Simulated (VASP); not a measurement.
Crystal: SrMg.

```
Sr Mg
1.0
     2.04181    1.17884    5.52242
    -2.04181    1.17884    5.52242
     0.00000   -2.35768    5.52242
Sr Mg
1 1
Cartesian
  0.0000 0.0000 8.2836
  0.0000 0.0000 0.0000
```

The cell comes from a database or a generator and needn't be the stable form of this composition.

```yaml
Program: VASP 6.6.1
Task: relaxation of cell and atoms
Functional: revPBE
Dispersion: D2
Potentials_or_basis: VASP PAW PBE potentials, release 64 (Sr_sv, Mg)
Cutoff: 600 eV
k_mesh: 8 × 8 × 8
Occupations: fermi-dirac, width 0.05 eV
Spin: no spin polarisation
```

At the start: pressure -2.4 GPa; volume 39.88 Å³/atom.

Problem. How do energy, volume and symmetry change on relaxing?

Solution. Over 8 steps the energy falls by 80.4 meV/atom and the volume is 31.94 Å³/atom (-19.9 %); space group R-3m (No. 166, to 0.05 Å).

The path:
```csv
step,energy change (eV),largest force (eV/Å),pressure (GPa),volume (Å³)
1,0.0000,0.0000,-2.36,79.75
2,-0.0846,0.0000,-1.46,73.15
3,-0.1244,0.0000,-0.14,67.01
4,-0.1260,0.0000,0.32,65.46
5,-0.1500,0.0000,0.23,64.41
6,-0.1605,0.0000,0.22,63.13
7,-0.1605,0.0000,0.22,63.18
8,-0.1609,0.0000,-0.01,63.87
```

Final structure:
```
Sr Mg
1.0
     1.82850    1.05569    5.51502
    -1.82850    1.05569    5.51502
     0.00000   -2.11137    5.51502
Sr Mg
1 1
Cartesian
  0.0000 0.0000 8.2725
  1.8285 1.0557 5.5150
```

Caveat: atom-pairwise D2, TS and ULG terms overbind metals; the volume moved by over 15 % at a fixed basis, so the end points are rough; the PAW data sets were made with another functional, which shifts forces and pressure a little; pairwise dispersion overbinds metals, which lowers pressure and volume.

Timing: the revPBE+D2 cell relaxation behind this (2 atoms in its input) needed 5.4 min (wall time) on one MPI rank of AMD EPYC 9R45 (Zen 5). The command was `mpirun -np 1 vasp_std > vasp.out`. The host was shared with other jobs.
